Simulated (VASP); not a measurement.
# LuB2Rh3 (P6/mmm) in VASP: a series of runs

Runs on LuB2Rh3. Level: PBEsol. Tasks: single point.

All numbers are computed with VASP 6.6.1; they aren't measurements. Logs are shortened: lines on timing, memory, paths and dates and some standing lists are left out, and cuts for length are marked.

## Step 1: The structure

It takes space group P6/mmm (No. 191, hexagonal). Conventional cell: a = 5.311 Å, b = 5.311 Å, c = 3.115 Å, α = 90.00°, β = 90.00°, γ = 120.00°. Around B (site symmetry -6m2) lie 6 Rh at 2.19 Å. Lu (site symmetry 6/mmm) has 6 B at 3.07 Å and 12 Rh at 3.08 Å and 2 Lu at 3.11 Å as nearest neighbours. Rh (site symmetry mmm) has 4 B at 2.19 Å as nearest neighbours.

The cell comes from a database or a generator and needn't be the stable form of this composition.

## Step 2: Single point, PBEsol

INCAR

```
PREC = Accurate
ENCUT = 520
EDIFF = 1E-6
ISMEAR = 0
SIGMA = 0.1
LREAL = F
LASPH = T
NELM = 60
ALGO = Fast
ISIF = 2
LWAVE = F
LCHARG = F
GGA = PS
NBANDS = 47
```

KPOINTS

```
Automatic mesh
0
Gamma
  6 6 6
```

POSCAR

```
LuB2Rh3
1.0
    5.3109332430      0.0000000028      0.0000000000
   -2.6554666239      4.5994031048      0.0000000000
    0.0000000000      0.0000000000      3.1146062907
B Lu Rh
2 1 3
Direct
    0.3333333333      0.6666666667      0.5000000000
    0.6666666667      0.3333333333      0.5000000000
    0.0000000000      0.0000000000      0.5000000000
    0.5000000000      0.5000000000      0.0000000000
    0.5000000000      0.0000000000      0.0000000000
    0.0000000000      0.5000000000      0.0000000000
```

Potentials or basis: VASP PAW PBE potentials, release 64 (B, Lu, Rh_pv).

The run is started by

```
$ cat potpaw_PBE.64/B/POTCAR potpaw_PBE.64/Lu/POTCAR potpaw_PBE.64/Rh_pv/POTCAR > POTCAR
$ mpirun -np 1 vasp_std > vasp.out
```

OUTCAR:

```text
PREC = Accurate
   ENCUT = 520
   EDIFF = 1E-6
   ISMEAR = 0
   LREAL = F
   LASPH = T
   NELM = 60
   ISIF = 2
   GGA = PS

 ion  position               nearest neighbor table
   1  0.333  0.667  0.500-   5 2.19   5 2.19   6 2.19   6 2.19   4 2.19   4 2.19
   2  0.667  0.333  0.500-   5 2.19   5 2.19   6 2.19   6 2.19   4 2.19   4 2.19
   3  0.000  0.000  0.500-   6 3.08   6 3.08   6 3.08   6 3.08   4 3.08   4 3.08   4 3.08   4 3.08
                             5 3.08   5 3.08   5 3.08   5 3.08
   4  0.500  0.500  0.000-   1 2.19   2 2.19   1 2.19   2 2.19   5 2.66   5 2.66   6 2.66   6 2.66
                             3 3.08   3 3.08   3 3.08   3 3.08
   5  0.500  0.000  0.000-   1 2.19   2 2.19   1 2.19   2 2.19   4 2.66   4 2.66   6 2.66   6 2.66
                             3 3.08   3 3.08   3 3.08   3 3.08
   6  0.000  0.500  0.000-   1 2.19   2 2.19   1 2.19   2 2.19   5 2.66   5 2.66   4 2.66   4 2.66
                             3 3.08   3 3.08   3 3.08   3 3.08

  LATTYP: Found a hexagonal cell.
 ALAT       =     5.3109332430
 C/A-ratio  =     0.5864517869

  Lattice vectors:

 A1 = (   5.3109332430,   0.0000000028,   0.0000000000)
 A2 = (  -2.6554666239,   4.5994031048,   0.0000000000)
 A3 = (   0.0000000000,   0.0000000000,   3.1146062907)

Analysis of symmetry for initial positions (statically):
=====================================================================
 Subroutine PRICEL returns:
 Original cell was already a primitive cell.

 Routine SETGRP: Setting up the symmetry group for a
 hexagonal supercell.

 Subroutine GETGRP returns: Found 24 space group operations
 (whereof 24 operations were pure point group operations)
 out of a pool of 24 trial point group operations.

The static configuration has the point symmetry D_6h.

Analysis of symmetry for dynamics (positions and initial velocities):
=====================================================================
 Subroutine PRICEL returns:
 Original cell was already a primitive cell.

 Routine SETGRP: Setting up the symmetry group for a
 hexagonal supercell.

 Subroutine GETGRP returns: Found 24 space group operations
 (whereof 24 operations were pure point group operations)
 out of a pool of 24 trial point group operations.

The dynamic configuration has the point symmetry D_6h.

 Subroutine INISYM returns: Found 24 space group operations
 (whereof 24 operations are pure point group operations),
 and found     1 'primitive' translations

----------------------------------------------------------------------------------------
[... 107 lines left out ...]
   ISIF   =      2    stress and relaxation
   ISYM   =      2    0-nonsym 1-usesym 2-fastsym
   POTIM  = 0.5000    time-step for ionic-motion
   TEBEG  =    0.0;   TEEND  =   0.0 temperature during run
   PSTRESS=    0.0 pullay stress
   NELECT =      76.0000    total number of electrons
   NUPDOWN=      -1.0000    fix difference up-down
   EMIN   =  10.00;   EMAX   =-10.00  energy-range for DOS
   EFERMI =   0.00;   METHOD = LEGACY
   ISMEAR =     0;   SIGMA  =   0.10  broadening in eV -4-tet -1-fermi 0-gaus
   EFERMI_NEDOS =   21; number of points for ismear=-14 and -15
   IALGO  =     68    algorithm
   IMIX   =      4    mixing-type and parameters
     AMIX     =   0.40;   BMIX     =  1.00
     AMIX_MAG =   1.60;   BMIX_MAG =  1.00
  volume/ion in A,a.u.               =      12.68        85.57
  Fermi-wavevector in a.u.,A,eV,Ry     =   1.636518  3.092571 36.439017  2.678192
  Thomas-Fermi vector in A             =   2.727811
   LORBIT       =      0    0 simple, 1 ext, 2 COOP (PROOUT), +10 PAW based schemes
   GGA     = PS    functional components
   LHFCALC =     F    Hartree Fock is set to
   AEXX    =    0.0000 exact exchange contribution
   IVDW    =     0    specifies the selected vdW correction
   LEPSILON=     F    determine dielectric tensor
   LRPA    =     F    only Hartree local field effects (RPA)
 non-spin polarized calculation
 RMM-DIIS sequential band-by-band and
 Gauss-broadening in eV      SIGMA  =   0.10
  energy-cutoff  :      520.00
  volume of cell :       76.08
 maximum number of plane-waves:      2076
 NGX is ok and might be reduce to    40
   NGX = 19   NGY = 19   NGZ = 11

 number of electron      76.0000027 magnetization

 Free energy of the ion-electron system (eV)
  ---------------------------------------------------
  ext. energy  EPLUGINS =         0.00000000
  ---------------------------------------------------
  free energy    TOTEN  =       -47.85562714 eV

  energy without entropy =      -47.84833085  energy(sigma->0) =      -47.85197899

 E-fermi :   8.6934     XC(G=0): -13.3393

 val. band max:        8.6902784374   @ k =   0.0000   0.0000   0.3333
 cond. band min:       8.7629598387   @ k =   0.1667   0.1667   0.3333
 fundamental gap:      0.0726814014
 Fermi energy:         8.6934150058

 k-point     1 :       0.0000    0.0000    0.0000
  band No.  band energies     occupation
      1     -47.2388      2.00000
      2     -38.4136      2.00000
      3     -37.9624      2.00000
      4     -37.9624      2.00000
      5     -37.8617      2.00000
      6     -37.7845      2.00000
[... 1189 lines left out ...]
     46      14.6896      0.00000
     47      14.8641      0.00000

 [... further k-points ...]

------------------------ aborting loop because EDIFF is reached ----------------------------------------

  FORCE on cell =-STRESS in cart. coord.  units (eV):
  Direction    XX          YY          ZZ          XY          YZ          ZX
  --------------------------------------------------------------------------------------
  -------------------------------------------------------------------------------------
  Total        0.0018823      0.0018823      0.0463556      0.0000000     -0.0000000      0.0000000
  in kB        0.0396387      0.0396387      0.9761957      0.0000000     -0.0000000      0.0000000
  external PRESSURE =       0.3518244 kB  Pullay stress =       0.0000000 kB

 VOLUME and BASIS-vectors are now :
 -----------------------------------------------------------------------------
  energy-cutoff  :      520.00
  volume of cell :       76.08
      direct lattice vectors                 reciprocal lattice vectors
     5.310933243  0.000000003  0.000000000     0.188290825  0.108709758  0.000000000
    -2.655466624  4.599403105  0.000000000    -0.000000000  0.217419517  0.000000000
     0.000000000  0.000000000  3.114606291     0.000000000  0.000000000  0.321067868

 POSITION                                       TOTAL-FORCE (eV/Angst)
 -----------------------------------------------------------------------------------
     -0.00000      3.06627      1.55730         0.000000     -0.000000      0.000000
      2.65547      1.53313      1.55730        -0.000000      0.000000      0.000000
      0.00000      0.00000      1.55730         0.000000     -0.000000      0.000000
      1.32773      2.29970      0.00000         0.000000     -0.000000      0.000000
      2.65547      0.00000      0.00000         0.000000     -0.000000      0.000000
     -1.32773      2.29970      0.00000         0.000000     -0.000000      0.000000
 -----------------------------------------------------------------------------------
    total drift:                               -0.000000      0.000000     -0.000000

  FREE ENERGIE OF THE ION-ELECTRON SYSTEM (eV)
  ---------------------------------------------------
  free  energy   TOTEN  =       -47.8556271358 eV

  energy  without entropy=      -47.8483308450  energy(sigma->0) =      -47.85197899
```

OSZICAR:

```text
N       E                     dE             d eps       ncg     rms          rms(c)
DAV:   1     0.747838035812E+03    0.74784E+03   -0.39153E+04  4108   0.444E+03
DAV:   2     0.238353119896E+02   -0.72400E+03   -0.69583E+03  3291   0.852E+02
DAV:   3    -0.467851722956E+02   -0.70620E+02   -0.67350E+02  3180   0.167E+02
[... 31 lines left out ...]
RMM:  35    -0.478556222039E+02   -0.20939E-05   -0.20578E-05  2376   0.105E-02    0.179E-03
RMM:  36    -0.478556239188E+02   -0.17149E-05   -0.18809E-05  2057   0.879E-03    0.121E-03
RMM:  37    -0.478556251316E+02   -0.12128E-05   -0.13809E-05  1989   0.826E-03    0.274E-04
RMM:  38    -0.478556262277E+02   -0.10961E-05   -0.12580E-05  1874   0.741E-03    0.774E-04
RMM:  39    -0.478556271358E+02   -0.90805E-06   -0.94063E-06  2024   0.720E-03
   1 F= -.47855627E+02 E0= -.47851979E+02  d E =-.729629E-02
```

stdout:

```text
POSCAR found type information on POSCAR B LuRh
 POSCAR found :  3 types and       6 ions
 scaLAPACK will be used
 -----------------------------------------------------------------------------
|                                                                             |
|                                                                             |
|     You enforced a specific xc type in the INCAR file but a different       |
|     I HOPE YOU KNOW WHAT YOU ARE DOING!                                     |
|                                                                             |
 -----------------------------------------------------------------------------

 LDA part: xc-table for (Slater+PW92), standard interpolation
 POSCAR, INCAR and KPOINTS ok, starting setup
 FFT: planning ... GRIDC
 FFT: planning ... GRID_SOFT
 FFT: planning ... GRID
 WAVECAR not read
 entering main loop
WARNING in EDDRMM: call to ZHEGV failed, returncode =   8  4     14
WARNING in EDDRMM: call to ZHEGV failed, returncode =   6  3     27
WARNING in EDDRMM: call to ZHEGV failed, returncode =   6  3     36
WARNING in EDDRMM: call to ZHEGV failed, returncode =   6  3     19
WARNING in EDDRMM: call to ZHEGV failed, returncode =   6  3     29
WARNING in EDDRMM: call to ZHEGV failed, returncode =   6  3     31
```

Wall time 2.5 min (1 thread of Intel Xeon 6975P-C (Granite Rapids), shared host); peak memory 0.27 GiB.

What came out:

* Free energy: -47.8556 eV
* Pressure: 0.0 GPa
* Band gap on the k mesh: none (metal or under the smearing width)

Caveat: the PAW data sets were made with another functional, which shifts forces and pressure a little.

## Step 3: Single point, PBEsol

This run uses another cell than the first one, of 13.28 Å³/atom, 1.047 times its volume.

INCAR

```
ALGO = Fast
EDIFF = 1E-6
ENCUT = 520
GGA = PS
ISIF = 2
ISMEAR = 0
LASPH = T
LCHARG = F
LREAL = F
LWAVE = F
NBANDS = 47
NELM = 60
PREC = Accurate
SIGMA = 0.1
```

KPOINTS

```
k-points
0
Gamma
  6 6 6
```

POSCAR, as its differences from that of step 2:

```diff
@@ -2,5 +2,5 @@
 1.0
-    5.3109332430      0.0000000028      0.0000000000
-   -2.6554666239      4.5994031048      0.0000000000
-    0.0000000000      0.0000000000      3.1146062907
+    5.4217673300      0.0000000000      0.0000000000
+   -2.7108836700      4.6953882400      0.0000000000
+    0.0000000000      0.0000000000      3.1291655400
 B Lu Rh
```

Potentials or basis: VASP PAW PBE potentials, release 64 (B, Lu, Rh_pv).

The run is started by

```
$ cat potpaw_PBE.64/B/POTCAR potpaw_PBE.64/Lu/POTCAR potpaw_PBE.64/Rh_pv/POTCAR > POTCAR
$ mpirun -np 1 vasp_std > vasp.out
```

Wall time 2.6 min (1 thread of Intel Xeon 6975P-C (Granite Rapids), shared host); peak memory 0.27 GiB.

It converged, with:

* Free energy: -47.7357 eV
* Pressure: -9.8 GPa
* Band gap on the k mesh: none (metal or under the smearing width)

Stress tensor (GPa, compression positive):
```
-10.90   0.00   0.00
  0.00 -10.90   0.00
  0.00   0.00  -7.46
```

Levels at points of the mesh, in eV from the Fermi level:
```
           k point  band 36  band 37  band 38  band 39  band 40  band 41
(0.00, 0.00, 0.00)    -1.06    -1.06    -0.78     0.69     0.97     1.21
(0.50, 0.00, 0.00)    -1.82    -1.30    -0.90     0.47     1.67     1.77
(0.00, 0.00, 0.50)    -1.15    -0.51    -0.30    -0.30    -0.12    -0.12
(0.50, 0.00, 0.50)    -0.87    -0.49    -0.14    -0.04     0.20     1.82
```

Caveat: the PAW data sets were made with another functional, which shifts forces and pressure a little.
